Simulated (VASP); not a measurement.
# SnPt3 under strain, part 4 of 4

Aim: follow the pressure of SnPt3 through compression, expansion and shear. All runs use LDA. Left out of this account: 1 further run (fields: a reference on another mesh). The start is a cell from a database of measured crystal structures.

VASP 6.6.1; LDA; plane waves and PAW (Sn_d, Pt).

Still holding for the runs below: Spin-orbit coupling is off here; with elements this heavy it splits and shifts levels by tenths of an eV or more.

So far, pressure (GPa): step 2 (bands, cell as listed) -2.85; step 4 (cell volume +8.0 %) -17.1; step 5 (bands, sheared, principal strains -1.8, -0.7, +2.5 %) -2.61; step 6 (cell volume -4.0 %) 7.66; step 7 (cell volume -8.0 %) 21.2.

### 8. Bands, atoms displaced by up to 0.02 Å

The atoms are moved off their sites at random, as a crude picture of disorder.

File INCAR:

```
SYSTEM = SnPt3
PREC = Accurate
ENCUT = 400
EDIFF = 1E-06
NELM = 100
ISMEAR = -1
SIGMA = 0.05
LREAL = .FALSE.
ALGO = Normal
GGA = CA
NBANDS = 36
LASPH = .TRUE.
LORBIT = 11
LWAVE = .FALSE.
LCHARG = .FALSE.
KPAR = 4
```

File POSCAR:

```
SnPt3
1.0
    4.0000000000      0.0000000000      0.0000000000
    0.0000000000      4.0000000000      0.0000000000
    0.0000000000      0.0000000000      4.0000000000
Sn Pt
1 3
Direct
    0.0007180000      0.0016480000      0.0047590000
   -0.0020700000      0.5012060000      0.4994470000
    0.5025680000      0.0000470000      0.5040760000
    0.4990990000      0.4965140000     -0.0004510000
```

File KPOINTS:

```
Automatic mesh
0
Gamma
8 8 8
0 0 0
```

File KPOINTS_OPT:

```
Line mode
16
Line-mode
Reciprocal
  0.00000000   0.00000000   0.00000000 GAMMA
  0.00000000   0.50000000   0.00000000 X

  0.00000000   0.50000000   0.00000000 X
  0.50000000   0.50000000   0.00000000 M

  0.50000000   0.50000000   0.00000000 M
  0.00000000   0.00000000   0.00000000 GAMMA

  0.00000000   0.00000000   0.00000000 GAMMA
  0.50000000   0.50000000   0.50000000 R

  0.50000000   0.50000000   0.50000000 R
  0.00000000   0.50000000   0.00000000 X

  0.50000000   0.50000000   0.00000000 M
  0.50000000   0.50000000   0.50000000 R
```

PAW data sets: Sn_d and Pt (LDA family, release 64).

Started as:

```sh
> mpirun -np 4 vasp_std
```

What it wrote:

```text
[... set-up lines as in an earlier step ...]
 entering main loop
       N       E                     dE             d eps       ncg     rms          rms(c)
DAV:   1     0.339610496303E+03    0.33961E+03   -0.16972E+04 20844   0.139E+03
DAV:   2     0.578054600284E+01   -0.33383E+03   -0.30757E+03 19668   0.395E+02
DAV:   3    -0.286363130107E+02   -0.34417E+02   -0.33398E+02 20720   0.101E+02
DAV:   4    -0.296315028956E+02   -0.99519E+00   -0.99370E+00 21700   0.172E+01
DAV:   5    -0.296567232556E+02   -0.25220E-01   -0.25218E-01 23180   0.288E+00    0.191E+01
DAV:   6    -0.287266644438E+02    0.93006E+00   -0.17055E+00 20692   0.807E+00    0.955E+00
DAV:   7    -0.285958156885E+02    0.13085E+00   -0.12076E-01 25092   0.369E+00    0.388E+00
DAV:   8    -0.285803025084E+02    0.15513E-01   -0.24560E-02 24768   0.930E-01    0.389E-01
DAV:   9    -0.285786663673E+02    0.16361E-02   -0.52973E-03 25032   0.725E-01    0.686E-02
DAV:  10    -0.285786704068E+02   -0.40395E-05   -0.14889E-04 22144   0.924E-02    0.233E-02
DAV:  11    -0.285786695331E+02    0.87369E-06   -0.89580E-06 26008   0.248E-02
   1 F= -.28578670E+02 E0= -.28573663E+02  d E =-.100133E-01
 Start KPOINTS_OPT (optional k-point list driver)
k-point batch [1-96\96]
       N       E                     dE             ncg
DAV:   1     0.641145053774E+05   -0.40809E+05     7752
DAV:   2     0.320714811156E+05   -0.32043E+05     7220
DAV:   3     0.287917723849E+05   -0.32797E+04     7704
DAV:   4     0.286931623907E+05   -0.98610E+02     8104
DAV:   5     0.286905273335E+05   -0.26351E+01     8648
DAV:   6     0.286904460189E+05   -0.81315E-01     8488
DAV:   7     0.286904415141E+05   -0.45048E-02     9548
DAV:   8     0.286904414472E+05   -0.66888E-04     6772
DAV:   9     0.286904414439E+05   -0.33032E-05     5248
DAV:  10     0.286904414436E+05   -0.28929E-06     4768
```

Run time: 41 s. Hardware: 4 MPI ranks of Intel Xeon 6975P-C (Granite Rapids), shared host; peak memory 2.4 GiB; 2.7 min of CPU time.

OUTCAR, selected parts (step 8):

```text
   NELECT =      44.0000    total number of electrons

 E-fermi :  11.8075

 k-point     1 :       0.0000    0.0000    0.0000
  band No.  band energies     occupation
    ...
     17      10.5209      2.00000
     18      10.5306      2.00000
     19      10.5894      2.00000
     20      10.6060      2.00000
     21      11.4167      1.99919
     22      11.9441      0.12221
     23      11.9467      0.11644
     24      11.9471      0.11555
     25      14.6962      0.00000
     26      18.0896      0.00000
    ...

  Total       -1.1093013     -1.0911290     -1.1042081     -0.0023298      0.0131669     -0.0058322
  in kB      -27.7702724    -27.3153470    -27.6427674     -0.0583232      0.3296192     -0.1460031
  external PRESSURE =     -27.5761290 kB  Pullay stress =       0.0000000 kB

 POSITION                                       TOTAL-FORCE (eV/Angst)
 -----------------------------------------------------------------------------------
      0.00287      0.00659      0.01904         0.023089     -0.071540     -0.052236
      3.99172      2.00482      1.99779         0.118650      0.016482      0.044276
      2.01027      0.00019      2.01630        -0.110185     -0.068044     -0.060782
      1.99640      1.98606      3.99820        -0.031553      0.123102      0.068743
 -----------------------------------------------------------------------------------
    total drift:                               -0.000185     -0.000352     -0.000584

  FREE ENERGIE OF THE ION-ELECTRON SYSTEM (eV)
  ---------------------------------------------------
  free  energy   TOTEN  =       -28.5786695331 eV

  energy  without entropy=      -28.5686561980  energy(sigma->0) =      -28.57366287

[... 5 parts as in an earlier step ...]

[... 12 further parts left out ...]
```

Numbers from this step:

```yaml
irreducible_k_points: 260
symmetry_operations: 1
free_energy_toten: -28.58 eV
energy_at_zero_smearing: -28.57 eV
fermi_energy: 11.81 eV
pressure: -2.758 GPa
```

Electronic bands along the path, in eV, zero at the Fermi level; # counts the bands kept:

```csv
point,#14,#15,#16,#17,#18,#19,#20,#21
Γ,-1.22,-1.20,-0.39,0.14,0.14,0.14,2.89,6.28
0.53 of the way,-1.66,-1.40,-1.01,0.14,1.68,1.68,2.65,6.11
X,-2.47,-2.36,-1.12,0.14,1.80,3.90,3.91,5.37
0.47 of the way,-2.22,-1.60,-1.50,-0.83,1.11,2.06,4.33,4.77
M,-2.60,-2.09,-1.92,-1.56,0.92,0.92,5.11,6.70
0.53 of the way,-1.68,-1.42,-1.14,-0.56,0.78,2.58,3.04,5.58
Γ,-1.22,-1.20,-0.39,0.14,0.14,0.14,2.89,6.28
0.53 of the way,-2.01,-1.98,-0.92,-0.21,0.90,0.93,3.77,4.55
R,-2.10,-2.09,-0.75,-0.32,-0.32,-0.31,0.88,3.65
0.53 of the way,-1.99,-1.98,-1.61,-0.57,1.53,1.54,1.98,3.58
X,-2.47,-2.36,-1.12,0.14,1.80,3.90,3.91,5.37
jump to M,-2.60,-2.09,-1.92,-1.56,0.92,0.92,5.11,6.70
0.47 of the way,-2.09,-1.99,-1.65,-1.02,0.44,0.44,2.56,4.67
R,-2.10,-2.09,-0.75,-0.32,-0.32,-0.31,0.88,3.65
```

Of the projections kept (Sn, Pt), the largest for each band there; the rest of the weight can lie on other orbitals:

```csv
point,#14,#15,#16,#17,#18,#19,#20,#21
Γ,Pt 0.93,Pt 0.89,Pt 1.00,Pt 1.00,Pt 1.00,Pt 1.00,Sn 0.51,Pt 0.92
X,Pt 0.99,Pt 1.00,Pt 1.00,Pt 1.00,Pt 0.55,Pt 0.52,Pt 0.52,Pt 0.87
M,Pt 0.94,Pt 1.00,Pt 1.00,Pt 0.88,Pt 0.94,Pt 0.94,Pt 0.56,Sn 0.58
Γ,Pt 0.93,Pt 0.89,Pt 1.00,Pt 1.00,Pt 1.00,Pt 1.00,Sn 0.51,Pt 0.92
R,Pt 0.98,Pt 0.98,Pt 1.00,Pt 1.00,Pt 1.00,Pt 1.00,Pt 0.61,Pt 0.96
X,Pt 0.99,Pt 1.00,Pt 1.00,Pt 1.00,Pt 0.55,Pt 0.52,Pt 0.52,Pt 0.87
```

Force by atom:

```csv
atom,x (eV/Å),y (eV/Å),z (eV/Å),size
Sn1,0.023,-0.072,-0.052,0.092
Pt2,0.119,0.016,0.044,0.128
Pt3,-0.110,-0.068,-0.061,0.143
Pt4,-0.032,0.123,0.069,0.144
```

 The pressure is -2.76 GPa, and the symmetry operations fall from 48 to 1.

### 9. The runs together

| cell | mesh | pressure (GPa) | gap (eV) |
| --- | --- | --- | --- |
| cell as listed | 8×8×8 | -2.85 | none |
| volume times 1.04 | 8×8×8 | -10.93 | none |
| volume times 1.08 | 8×8×8 | -17.13 | none |
| sheared, principal strains -1.8, -0.7, +2.5 % | 8×8×8 | -2.61 | none |
| volume times 0.96 | 8×8×8 | 7.66 | none |
| volume times 0.92 | 8×8×8 | 21.19 | none |
| atoms displaced by up to 0.02 Å | 8×8×8 | -2.76 | none |

### 10. Outcome

```
pressure, cell as listed                                    : -2.85 GPa
pressure, volume times 1.04                                 : -10.9 GPa
pressure, volume times 1.08                                 : -17.1 GPa
pressure, sheared, principal strains -1.8, -0.7, +2.5 %     : -2.61 GPa
pressure, volume times 0.96                                 : 7.66 GPa
pressure, volume times 0.92                                 : 21.2 GPa
pressure, atoms displaced by up to 0.02 Å                   : -2.76 GPa
bulk modulus at the listed volume, shape and positions held : 234 GPa
```

In words: The slope of pressure against ln V at the listed volume gives a bulk modulus of 234 GPa at fixed shape and positions. Spin-orbit coupling is left out, and with elements this heavy it would split and shift bands near the Fermi level.

[Lines on the potential files, build, host, timing and source positions are cut from VASP's logs without a mark.]

[Logs are printed without paths, hosts, clocks, repeated set-up lines and the standing remarks that a program may print on its own settings, such as how far it seeks lower states.]

[Hosts, paths, dates, database ids (printed as entryN), source tags and the programs' standing remarks are cut or masked in the printed files.]

[A measured line is paired with the nearest computed mode of its activity, which favours agreement.]

[In band tables of VASP the shares of atoms and orbitals are scaled to a sum of 1 inside the atoms' spheres.]
